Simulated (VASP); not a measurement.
A run of VASP 6.6.1:

Contents of INCAR:

```
  PREC = Accurate
  ENCUT = 520
  EDIFF = 1E-6
  ISMEAR = -1
  SIGMA = 0.05
  LREAL = F
  LASPH = T
  NELM = 60
  ALGO = Normal
  ISIF = 2
  LWAVE = F
  LCHARG = F
  LDIPOL = T
  IDIPOL = 3
  DIPOL = 0.5 0.5 0.500
  GGA = RE
  IVDW = 4
  IBRION = 2
  NSW = 40
  EDIFFG = -0.01
```

KPOINTS

```
regular mesh
0
Gamma
  5 5 1
```

POSCAR

```
AlGaSb2
1.0
    4.3575627357      0.0000000000      0.0000000000
   -2.1787813679      3.7737600278      0.0000000000
    0.0000000000      0.0000000000     26.5411409051
Sb Ga Al
4 2 2
Selective dynamics
Direct
    0.6666666667      0.3333333333      0.2825801659  F F F
    0.0000000000      0.0000000000      0.4160720326  F F F
    0.3333333334      0.6666666667      0.5504293360  T T T
    0.6666666667      0.3333333333      0.6839212027  T T T
    0.0000000000      0.0000000000      0.3158235746  F F F
    0.6666666667      0.3333333333      0.5836727447  T T T
    0.3333333334      0.6666666667      0.4495706640  F F F
    0.0000000000      0.0000000000      0.7174198341  T T T
```

Potentials or basis: VASP PAW PBE potentials, release 64 (Sb, Ga_d, Al).

Command:

```bash
$ cat potpaw_PBE.64/Sb/POTCAR potpaw_PBE.64/Ga_d/POTCAR potpaw_PBE.64/Al/POTCAR > POTCAR
$ mpirun -np 1 vasp_std > vasp.out
```

Hardware: 1 thread of AMD EPYC 7R43 64-Core Processor (Zen 3), with other jobs on the host.

**Question.** How long does it take, and how much memory?

**Answer.** Wall time 18 min on 1 thread of AMD EPYC 7R43 64-Core Processor (Zen 3), with other jobs on the host, peak memory 0.52 GiB. Counts: scf iterations 172, k points 5, ion steps 13.
